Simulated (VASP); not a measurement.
BaC2, 6 atoms in the cell. The structure is monoclinic, space group C2/c (No. 15). The conventional cell has a = 7.551 Å, b = 4.708 Å, c = 8.212 Å, α = 90.00°, β = 110.33°, γ = 90.00°. Ba (site symmetry 2) has 8 C at 2.94 to 3.19 Å as nearest neighbours. C (site symmetry 1) has 1 C at 1.26 Å as nearest neighbours. The cell comes from a database or a generator and needn't be the stable form of this composition.

| Item | Value |
| --- | --- |
| Program | VASP 6.6.1 |
| Task | single point |
| Functional | HSE06 |
| Potentials or basis | VASP PAW PBE potentials, release 64 (Ba_sv, C) |
| Cutoff | 520 eV |
| k mesh | 4 × 4 × 2 |
| Occupations | gaussian, width 0.02 eV |
| Spin | no spin polarisation |
| Grid for exact exchange (PRECFOCK) | Fast |
| Screening parameter | 0.2 1/A |
| Further INCAR settings | ALGO = Normal; EDIFF = 1e-06 |

Potentials or basis: VASP PAW PBE potentials, release 64 (Ba_sv, C).

The run is started by

```bash
$ cat potpaw_PBE.64/Ba_sv/POTCAR potpaw_PBE.64/C/POTCAR > POTCAR
$ cp INCAR.step1 INCAR
$ mpirun -np 1 vasp_std > vasp.out
$ cp INCAR.step2 INCAR
$ mpirun -np 1 vasp_std > vasp.out
```

Hardware: 1 thread of Intel(R) Xeon(R) Platinum 8375C CPU @ 2.90GHz (Ice Lake), with other jobs on the host.

Q: How long does it take, and how much memory?

A: It took 30 min on 1 thread of Intel(R) Xeon(R) Platinum 8375C CPU @ 2.90GHz (Ice Lake), on a shared host, peak memory 0.4 GiB. Counts: scf iterations 9, k points 14.
